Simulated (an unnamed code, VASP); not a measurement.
# Cross-check of GeSe between VASP and the unnamed code, part 2 of 2

Aim: how closely do two programs agree when they are given the same cell, functional and k mesh? Of the first pair: The cell is taken from a series of runs on this material, whose earlier steps may have relaxed, scaled, displaced or heated it; both programs get it as it stands.

VASP 6.6.1 and the unnamed code.

So far: The structure; VASP: relaxation of cell and atoms, PBE with D4; the unnamed code: relaxation of cell and atoms, PBE with D4; Side by side.

## 5. The unnamed code: relaxation of cell and atoms, BLYP with D3(BJ)

Level of this step: the unnamed code beside VASP: Kohn-Sham DFT, plane waves, BLYP with D3(BJ) (unnamed code).

The relaxed volume is the usual yardstick between codes: in a stiff, nearly cubic crystal its relative difference is about their pressure difference at one cell divided by the bulk modulus.

The two relaxations start from unlike cells of this crystal, so only their ends are compared.

File input.yaml:

```yaml
crystal:
  lattice:
    - [10.79, 0.0, 0.0]
    - [0.0, 3.82, 0.0]
    - [0.0, 0.0, 4.38]
  atoms:
    - { symbol: Ge, position: [0.121, 0.75, 0.894] }
    - { symbol: Ge, position: [0.621, 0.75, 0.606] }
    - { symbol: Ge, position: [0.379, 0.25, 0.394] }
    - { symbol: Ge, position: [0.879, 0.25, 0.106] }
    - { symbol: Se, position: [0.852, 0.75, 0.497] }
    - { symbol: Se, position: [0.352, 0.75, 0.003] }
    - { symbol: Se, position: [0.648, 0.25, 0.997] }
    - { symbol: Se, position: [0.148, 0.25, 0.503] }
kpoints:
  mp_grid: { grid: [2, 6, 6] }
hamiltonian:
  xc: blyp
  dispersion: d3bj
scf:
  occupations: { method: gaussian, width: 0.02 }
output:
  forces: true
  stress: true
  eigenvalues: true
relax:
  adjacent_minimum: "off"
  f_tol: 0.005
  max_steps: 60
  cell: { stress_tol: 0.03 }
```

Command:

```console
$ dft run input.yaml --threads 4 --pin off --max-ram 16384MiB --backend cpu --events-out ev --progress --plain --runs-dir out
```

Numbers of over 12 decimals in the logs are rounded to 6 here.

The log of the run:

```text
[...]
Crystal: 8 atoms, lattice volume = 180.534 Å³
Basis set: ecut = 420 eV, 3547 PW (Γ), exchange–correlation on 150×54×60 points (8 copies of the dense FFT grid, shifted against one another)
Bands: 72, of which v1, the nominal top of the filled ones, is band 60 counted from 1 (59 counted from 0)
Symmetry: 8 space group operations
[...]
k-points: 32 of 72
[...]
- [0, 0, 4.460216]
  atoms:
    - { symbol: Ge, position: [0.125504, 0.75, 0.880636] }
    - { symbol: Ge, position: [0.625504, 0.75, 0.619364] }
    - { symbol: Ge, position: [0.374496, 0.25, 0.380636] }
    - { symbol: Ge, position: [0.874496, 0.25, 0.119364] }
    - { symbol: Se, position: [0.854696, 0.75, 0.506220] }
    - { symbol: Se, position: [0.354696, 0.75, -0.00622014] }
    - { symbol: Se, position: [0.645304, 0.25, 1.006220] }
    - { symbol: Se, position: [0.145304, 0.25, 0.493780] }
[key lines of the parts left out:]
SCF converged after 8 iterations
Free energy (F): -39149.579059 eV
Fermi energy:    8.605381 eV
P = ⅓ Tr σ = 0.0063 GPa (0.063 kbar)
```

Run time: 2.2 min. Hardware: 4 threads of Arm Neoverse N1, shared host; peak memory 0.82 GiB.

## 6. VASP: relaxation of cell and atoms, BLYP with D3(BJ)

Its own start cell and the same functional (in two slightly different forms), mesh and smearing now go to VASP, with its own data sets.

File INCAR:

```
SYSTEM = GeSe
PREC = Accurate
ENCUT = 500
EDIFF = 1E-07
NELM = 120
ISMEAR = 0
SIGMA = 0.02
LREAL = .FALSE.
ALGO = Normal
GGA = B5
ALDAX = 1
AGGAX = 1
AGGAC = 1
ALDAC = 0
IVDW = 12
VDW_S6 = 1
VDW_S8 = 2.6996
VDW_A1 = 0.4298
VDW_A2 = 4.2359
NBANDS = 49
LORBIT = 11
LWAVE = .FALSE.
LCHARG = .FALSE.
ISIF = 3
IBRION = 2
NSW = 80
EDIFFG = -0.005
LASPH = .TRUE.
GGA_COMPAT = .FALSE.
NELMIN = 4
EFERMI = MIDGAP
KPAR = 2
```

File POSCAR:

```
GeSe
1.0
   11.1441620736      0.0000000000      0.0000000000
    0.0000000000      3.9184777853      0.0000000000
    0.0000000000      0.0000000000      4.4578622358
Ge Se
4 4
Direct
    0.1251716916      0.7500000000      0.8810047714
    0.6251716916      0.7500000000      0.6189952286
    0.3748283084      0.2500000000      0.3810047714
    0.8748283084      0.2500000000      0.1189952286
    0.8548813520      0.7500000000      0.5068520667
    0.3548813520      0.7500000000      0.9931479333
    0.6451186480      0.2500000000      0.0068520667
    0.1451186480      0.2500000000      0.4931479333
```

File KPOINTS:

```
Automatic mesh
0
Gamma
2 6 6
0 0 0
```

The projector-augmented-wave data sets are Ge_d and Se (PBE family, release 64).

Command:

```console
$ mpirun -np 2 vasp_std
```

The log of the run:

```text
[banner, memory and clock lines left out]
running    2 mpi-ranks, on    1 nodes
[...]
|                                                                             |
|               ----> ADVICE to this user running VASP <----                  |
|                                                                             |
|     You enforced a specific xc type in the INCAR file but a different       |
|     [... a line on the potential file left out ...]
|     I HOPE YOU KNOW WHAT YOU ARE DOING!                                     |
|                                                                             |

 LDA part: xc-table for (Slater(with rela. corr.)+VWN5), standard interpolation
 POSCAR, INCAR and KPOINTS ok, starting setup
[...]
entering main loop
       N       E                     dE             d eps       ncg     rms          rms(c)
DAV:   1     0.903740646992E+03    0.90374E+03   -0.35793E+04  3969   0.331E+03
DAV:   2     0.148121887739E+03   -0.75562E+03   -0.72684E+03  3136   0.929E+02
DAV:   3    -0.157534055540E+02   -0.16388E+03   -0.15655E+03  3643   0.223E+02
DAV:   4    -0.291644908996E+02   -0.13411E+02   -0.13215E+02  3712   0.706E+01
[...]
DAV:  13    -0.290383223946E+02   -0.44407E-06   -0.24641E-06  3607   0.101E-02    0.126E-03
DAV:  14    -0.290383222524E+02    0.14219E-06   -0.43630E-07  2917   0.418E-03    0.586E-04
DAV:  15    -0.290383222955E+02   -0.43019E-07   -0.39010E-08  2191   0.127E-03
   1 F= -.35416088E+02 E0= -.35416088E+02  d E =-.354161E+02
[... from here on, the cycles between the ionic steps are left out ...]
   2 F= -.35416108E+02 E0= -.35416108E+02  d E =-.200498E-04
   3 F= -.35416121E+02 E0= -.35416121E+02  d E =-.323605E-04
   4 F= -.35416131E+02 E0= -.35416131E+02  d E =-.100766E-04
 trial-energy change:   -0.000010  1 .order   -0.000009   -0.000012   -0.000006
 step:   1.2781(harm=  1.7513)  dis= 0.00038  next Energy=   -35.416132 (dE=-0.112E-04)
 reached required accuracy - stopping structural energy minimisation
```

Hardware: 2 MPI ranks of Intel Xeon 6975P-C (Granite Rapids), shared host.

Parts of OUTCAR (step 6):

```text
 Edisp (eV)   -6.37401

 Edisp (eV)   -6.37352

  Total      -0.01981    -0.02381    -0.03564     0.00000    -0.00000     0.00000
  in kB      -0.16287    -0.19580    -0.29303     0.00000    -0.00000     0.00000
  external pressure =       -0.22 kB  Pullay stress =        0.00 kB

 POSITION                                       TOTAL-FORCE (eV/Angst)
 -----------------------------------------------------------------------------------
      1.39552      2.94013      3.92789         0.002232      0.000000     -0.001661
      6.96929      2.94013      2.75997         0.002232     -0.000000      0.001661
      4.17825      0.98004      1.69860        -0.002232      0.000000     -0.001661
      9.75202      0.98004      0.53068        -0.002232     -0.000000      0.001661
      9.52944      2.94013      2.25976        -0.003988      0.000000     -0.000970
      3.95567      2.94013      4.42809        -0.003988     -0.000000      0.000970
      7.19187      0.98004      0.03048         0.003988      0.000000     -0.000970
      1.61810      0.98004      2.19881         0.003988     -0.000000      0.000970
 -----------------------------------------------------------------------------------
    total drift:                                0.000000      0.000000     -0.000000

  FREE ENERGIE OF THE ION-ELECTRON SYSTEM (eV)
  ---------------------------------------------------
  free  energy   TOTEN  =       -35.4161307237 eV

  energy  without entropy=      -35.4161307237  energy(sigma->0) =      -35.41613072

[... 2 parts as in an earlier step ...]

[... 2 further parts left out ...]
[key lines of the parts left out:]
E-fermi :   4.5770
```

## 7. Side by side

What differs besides the data sets and the points named for the pairs above, as far as they apply: the data sets hold 120 valence electrons in the unnamed code (on its default PAW (the set named soft_2) files) and 80 in VASP; the unnamed code makes its cores anew for this functional, VASP keeps those of its PBE data sets; VASP's log shows a relativistic correction to its local exchange, the unnamed code's none. Total energies have different zeros and are not compared.

The two programs side by side:

```
                                         quantity  unnamed   VASP  difference
                                      volume (Å³)  194.67  194.84     -0.09 %
edge a after relaxation, in the typed setting (Å)  11.143  11.148     -0.04 %
edge b after relaxation, in the typed setting (Å)   3.917   3.920     -0.09 %
edge c after relaxation, in the typed setting (Å)   4.460   4.459     +0.04 %
```

## 8. Outcome

```json
{
  "difference in edge c after relaxation, in the typed setting (relaxation of cell and atoms, PBE with D4)": "0.13 %",
  "difference in volume (relaxation of cell and atoms, BLYP with D3(BJ))": "-0.087 %"
}
```

What this shows: The difference in edge c after relaxation, in the typed setting is 0.13 % (relaxation of cell and atoms, PBE with D4), within the 1.2 % picked in this series as the mark of a large difference, as far as the stopping tolerances let one tell. The data sets hold unlike numbers of valence electrons (120 in the unnamed code and 80 in VASP), so part of the differences may come from the potentials. Such differences can come from data sets, numerical settings and the points named under the comparisons, not from the functional's error against experiment.

[Lines on the potential files, build, host, timing and source positions are cut from VASP's logs without a mark.]

[Logs are printed without paths, hosts, clocks, repeated set-up lines and the standing remarks that a program may print on its own settings, such as how far it seeks lower states.]

[Hosts, paths, dates, database ids (printed as entryN), source tags and the programs' standing remarks are cut or masked in the printed files.]

[VASP runs that did not converge can be left out without a line of their own.]
